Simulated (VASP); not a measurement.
# LuSe in VASP: further runs

Runs on LuSe. Level: PBEsol. Tasks: electric field gradients.

All numbers are computed with VASP 6.6.1; they aren't measurements. Logs are shortened: lines on timing, memory, paths and dates and some standing lists are left out, and cuts for length are marked.

## Step 1: The cell of the first run

The structure is tetragonal, space group I4/mmm (No. 139). Conventional cell: a = 3.943 Å, b = 3.943 Å, c = 5.464 Å, α = 90.00°, β = 90.00°, γ = 90.00°. Within 3.6 Å of Lu (site symmetry 4/mmm) lie 6 Se at 2.73 to 2.79 Å. Se (site symmetry 4/mmm) has 6 Lu at 2.73 to 2.79 Å within 3.6 Å.

## Step 2: Electric field gradients, PBEsol (zz strain of -2 %)

File INCAR:

```
SYSTEM = LuSe
PREC = Accurate
ENCUT = 520
EDIFF = 1E-8
ISMEAR = -1
SIGMA = 0.02
LREAL = .False.
LASPH = .True.
NELM = 100
ALGO = Normal
ISIF = 2
LWAVE = .False.
LCHARG = .False.
GGA = PS
LEFG = .True.
NBANDS = 22
```

File KPOINTS:

```
Automatic mesh
0
Gamma
  9 9 9
  0 0 0
```

File POSCAR:

```
LuSe
1.0
    0.0000000000      2.7880000000      2.7322400000
    2.7880000000      0.0000000000      2.7322400000
    2.7880000000      2.7880000000      0.0000000000
Lu Se
1 1
Direct
    0.0000000000      0.0000000000      0.0000000000
    0.5000000000      0.5000000000      0.5000000000
```

Potentials or basis: VASP PAW PBE potentials, release 64 (Lu, Se).

On the command line:

```
$ cat potpaw_PBE.64/Lu/POTCAR potpaw_PBE.64/Se/POTCAR > POTCAR
$ mpirun -np 1 vasp_std > vasp.out
```

OUTCAR:

```text
SYSTEM = LuSe
   PREC = Accurate
   ENCUT = 520
   EDIFF = 1E-8
   ISMEAR = -1
   LREAL = .False.
   LASPH = .True.
   NELM = 100
   ISIF = 2
   GGA = PS

 ion  position               nearest neighbor table
   1  0.000  0.000  0.000-   2 2.73   2 2.73   2 2.79   2 2.79   2 2.79   2 2.79
   2  0.500  0.500  0.500-   1 2.73   1 2.73   1 2.79   1 2.79   1 2.79   1 2.79

  LATTYP: Found a body centered tetragonal cell.
 ALAT       =     3.9428274119
 C/A-ratio  =     1.3859292911

  Lattice vectors:

 A1 = (   0.0000000000,  -2.7880000000,  -2.7322400000)
 A2 = (   0.0000000000,   2.7880000000,  -2.7322400000)
 A3 = (   2.7880000000,   0.0000000000,   2.7322400000)

Analysis of symmetry for initial positions (statically):
=====================================================================
 Subroutine PRICEL returns:
 Original cell was already a primitive cell.

 Routine SETGRP: Setting up the symmetry group for a
 body centered tetragonal supercell.

 Subroutine GETGRP returns: Found 16 space group operations
 (whereof 16 operations were pure point group operations)
 out of a pool of 16 trial point group operations.

The static configuration has the point symmetry D_4h.

Analysis of symmetry for dynamics (positions and initial velocities):
=====================================================================
 Subroutine PRICEL returns:
 Original cell was already a primitive cell.

 Routine SETGRP: Setting up the symmetry group for a
 body centered tetragonal supercell.

 Subroutine GETGRP returns: Found 16 space group operations
 (whereof 16 operations were pure point group operations)
 out of a pool of 16 trial point group operations.

The dynamic configuration has the point symmetry D_4h.

 Subroutine INISYM returns: Found 16 space group operations
 (whereof 16 operations are pure point group operations),
 and found     1 'primitive' translations

----------------------------------------------------------------------------------------

                                     Primitive cell

  volume of cell :      42.4751

  direct lattice vectors                    reciprocal lattice vectors
     0.000000000  2.788000000  2.732240000    -0.179340029  0.179340029  0.183000029
     2.788000000  0.000000000  2.732240000     0.179340029 -0.179340029  0.183000029
     2.788000000  2.788000000  0.000000000     0.179340029  0.179340029 -0.183000029

  length of vectors
     3.903598265  3.903598265  3.942827412     0.312753421  0.312753421  0.312753421

  position of ions in fractional coordinates (direct lattice)
     0.000000000  0.000000000  0.000000000
     0.500000000  0.500000000  0.500000000

  ion indices of the primitive-cell ions
   primitive index   ion index
                 1           1
                 2           2

----------------------------------------------------------------------------------------

 KPOINTS: Automatic mesh

Automatic generation of k-mesh.
 Grid dimensions read from file:
 generate k-points for:    9    9    9

 Generating k-lattice:

  Cartesian coordinates                     Fractional coordinates (reciprocal lattice)
    -0.019926670  0.019926670  0.020333337     0.111111111  0.000000000  0.000000000
     0.019926670 -0.019926670  0.020333337     0.000000000  0.111111111  0.000000000
     0.019926670  0.019926670 -0.020333337    -0.000000000 -0.000000000  0.111111111

  Length of vectors
     0.034750380  0.034750380  0.034750380

  Shift w.r.t. Gamma in fractional coordinates (k-lattice)
     0.000000000  0.000000000  0.000000000

 Subroutine IBZKPT returns following result:
 ===========================================

 Found     75 irreducible k-points:

 Following reciprocal coordinates:
            Coordinates               Weight
  0.000000  0.000000  0.000000      1.000000
  0.111111  0.000000  0.000000      8.000000
  0.222222  0.000000  0.000000      8.000000
  0.333333  0.000000  0.000000      8.000000
  0.444444  0.000000  0.000000      8.000000
  0.111111  0.111111  0.000000      2.000000
[... 16 lines left out ...]
 -0.333333  0.333333  0.000000      4.000000
  0.444444  0.444444  0.000000      2.000000
 [... further k-points ...]
   k-points           NKPTS =     75   k-points in BZ     NKDIM =     75   number of bands    NBANDS=     22
   number of dos      NEDOS =    301   number of ions     NIONS =      2
   total plane-waves  NPLWV =  27000
   dimension x,y,z NGX =    30 NGY =   30 NGZ =   30
   dimension x,y,z NGXF=    60 NGYF=   60 NGZF=   60
   ions per type =               1   1
   NGX,Y,Z   is equivalent  to a cutoff of  12.78, 12.78, 12.65 a.u.
   NGXF,Y,Z  is equivalent  to a cutoff of  25.55, 25.55, 25.30 a.u.
 SYSTEM =  LuSe
   PREC   = accura    normal or accurate (medium, high low for compatibility)
   ISTART =      0    job   : 0-new  1-cont  2-samecut
   ICHARG =      2    charge: 1-file 2-atom 10-const
   ISPIN  =      1    spin polarized calculation?
   LNONCOLLINEAR =      F non collinear calculations
   LSORBIT =      F    spin-orbit coupling
   LASPH  =      T    aspherical Exc in radial PAW
   ENCUT  =  520.0 eV  38.22 Ry    6.18 a.u.   7.26  7.26  7.33*2*pi/ulx,y,z
   NELM   =    100;   NELMIN=  2; NELMDL= -5     # of ELM steps
   EDIFF  = 0.1E-07   stopping-criterion for ELM
   LREAL  =      F    real-space projection
   EDIFFG = 0.1E-06   stopping-criterion for IOM
   NSW    =      0    number of steps for IOM
   IBRION =     -1    ionic relax: 0-MD 1-quasi-New 2-CG
   NFREE  =      0    steps in history (QN), initial steepest desc. (CG)
   ISIF   =      2    stress and relaxation
   ISYM   =      2    0-nonsym 1-usesym 2-fastsym
   POTIM  = 0.5000    time-step for ionic-motion
   TEBEG  =    0.0;   TEEND  =   0.0 temperature during run
   PSTRESS=    0.0 pullay stress
   NELECT =      31.0000    total number of electrons
   NUPDOWN=      -1.0000    fix difference up-down
   EMIN   =  10.00;   EMAX   =-10.00  energy-range for DOS
   EFERMI =   0.00;   METHOD = LEGACY
   ISMEAR =    -1;   SIGMA  =   0.02  broadening in eV -4-tet -1-fermi 0-gaus
   EFERMI_NEDOS =   21; number of points for ismear=-14 and -15
   IALGO  =     38    algorithm
   IMIX   =      4    mixing-type and parameters
     AMIX     =   0.40;   BMIX     =  1.00
     AMIX_MAG =   1.60;   BMIX_MAG =  1.00
  volume/ion in A,a.u.               =      21.24       143.32
  Fermi-wavevector in a.u.,A,eV,Ry     =   1.473954  2.785369 29.559207  2.172540
  Thomas-Fermi vector in A             =   2.588784
   LORBIT       =      0    0 simple, 1 ext, 2 COOP (PROOUT), +10 PAW based schemes
   GGA     = PS    functional components
   LHFCALC =     F    Hartree Fock is set to
   AEXX    =    0.0000 exact exchange contribution
   IVDW    =     0    specifies the selected vdW correction
   LEPSILON=     F    determine dielectric tensor
   LRPA    =     F    only Hartree local field effects (RPA)
 non-spin polarized calculation
  energy-cutoff  :      520.00
  volume of cell :       42.48
 maximum number of plane-waves:      1166
 NGX is ok and might be reduce to    30
   NGX = 15   NGY = 15   NGZ = 15

 number of electron      30.9999990 magnetization

 Free energy of the ion-electron system (eV)
  ---------------------------------------------------
  ext. energy  EPLUGINS =         0.00000000
  ---------------------------------------------------
  free energy    TOTEN  =       -12.02867287 eV

  energy without entropy =      -12.02699594  energy(sigma->0) =      -12.02783441

 E-fermi :   5.8857     XC(G=0): -11.3502

 val. band max:        5.8836053058   @ k =   0.4444   0.2222   0.1111
 cond. band min:       5.9152852899   @ k =   0.2222   0.0000   0.0000
 fundamental gap:      0.0316799841
 Fermi energy:         5.8856779742

 k-point     1 :       0.0000    0.0000    0.0000
  band No.  band energies     occupation
      1     -51.3955      2.00000
      2     -22.0693      2.00000
      3     -22.0692      2.00000
      4     -22.0648      2.00000
      5     -10.0698      2.00000
      6      -0.3079      2.00000
[... 14 lines left out ...]
     21       6.7327      0.00000
     22      12.4121      0.00000
[... 552 lines left out ...]
  band No.  band energies     occupation
      1     -51.3877      2.00000
      2     -22.2283      2.00000
      3     -22.1378      2.00000
      4     -22.1378      2.00000
      5      -9.1116      2.00000
      6      -0.2848      2.00000
[... 14 lines left out ...]
     21      10.2298      0.00000
     22      14.3181      0.00000

 [... further k-points ...]

------------------------ aborting loop because EDIFF is reached ----------------------------------------

  FORCE on cell =-STRESS in cart. coord.  units (eV):
  Direction    XX          YY          ZZ          XY          YZ          ZX
  --------------------------------------------------------------------------------------
  -------------------------------------------------------------------------------------
  Total       -0.0718316     -0.0718316      1.1044554      0.0000000      0.0000000     -0.0000000
  in kB       -2.7095180     -2.7095180     41.6604926      0.0000000      0.0000000     -0.0000000
  external PRESSURE =      12.0804856 kB  Pullay stress =       0.0000000 kB

 VOLUME and BASIS-vectors are now :
 -----------------------------------------------------------------------------
  energy-cutoff  :      520.00
  volume of cell :       42.48
      direct lattice vectors                 reciprocal lattice vectors
     0.000000000  2.788000000  2.732240000    -0.179340029  0.179340029  0.183000029
     2.788000000  0.000000000  2.732240000     0.179340029 -0.179340029  0.183000029
     2.788000000  2.788000000  0.000000000     0.179340029  0.179340029 -0.183000029

 POSITION                                       TOTAL-FORCE (eV/Angst)
 -----------------------------------------------------------------------------------
      0.00000      0.00000      0.00000         0.000000     -0.000000     -0.000000
      2.78800      2.78800      2.73224        -0.000000      0.000000      0.000000
 -----------------------------------------------------------------------------------
    total drift:                               -0.000000      0.000000      0.000000

  FREE ENERGIE OF THE ION-ELECTRON SYSTEM (eV)
  ---------------------------------------------------
  free  energy   TOTEN  =       -12.0286728746 eV

  energy  without entropy=      -12.0269959360  energy(sigma->0) =      -12.02783441

 Electric field gradients (V/A^2)
---------------------------------------------------------------------
 ion       V_xx      V_yy      V_zz      V_xy      V_xz      V_yz
---------------------------------------------------------------------
   1      24.641    24.641   -49.281    -0.001    -0.003    -0.003
   2      11.088    11.088   -22.176    -0.000    -0.000    -0.000
---------------------------------------------------------------------

 Electric field gradients after diagonalization (V/A^2)
 (convention: |V_zz| > |V_xx| > |V_yy|)
----------------------------------------------------------------------
 ion       V_xx      V_yy      V_zz     asymmetry (V_yy - V_xx)/ V_zz
----------------------------------------------------------------------
   1      24.642    24.639   -49.281       0.000
   2      11.088    11.088   -22.176       0.000
----------------------------------------------------------------------

           NMR quadrupolar parameters

 Cq : quadrupolar parameter    Cq=e*Q*V_zz/h
 eta: asymmetry parameters     (V_yy - V_xx)/ V_zz
 Q  : nuclear electric quadrupole moment in mb (millibarn)
----------------------------------------------------------------------
 ion       Cq(MHz)       eta       Q (mb)
----------------------------------------------------------------------
   1      -0.119       0.000       1.000
   2      -0.054       0.000       1.000
----------------------------------------------------------------------
```

It took 1.9 min on 1 thread of Intel Xeon 8481C, shared host; peak memory 0.23 GiB.

What came out:

```yaml
Free_energy: -12.0287 eV
Pressure: 1.2 GPa
Band_gap_on_the_k_mesh: zero (an odd number of electrons rules out a gap without spin polarisation)
Largest_electric_field_gradient_by_atom: Lu -49.3; Se -22.2 V/Å²
```

Electric field gradients, principal values (V/Å²):
```tsv
atom	least	middle	greatest (by size)
1 Lu	24.639	24.642	-49.281
2 Se	11.088	11.088	-22.176
```

Caveat: the cell differs from its parent crystal (zz strain of -2 %); without QUAD_EFG the Cq values of the log hold for a quadrupole moment of 1 mb, not for the nuclei; the PAW data sets were made with another functional, which shifts forces and pressure a little; spin-orbit coupling is left out, which moves the levels of the heavy elements; an odd number of electrons without spin polarisation forces a metal; a magnetic or distorted state may lie lower.

[end of part 1 of 2]

The gap in the log of VASP goes by the Fermi energy; the results here count the filled bands.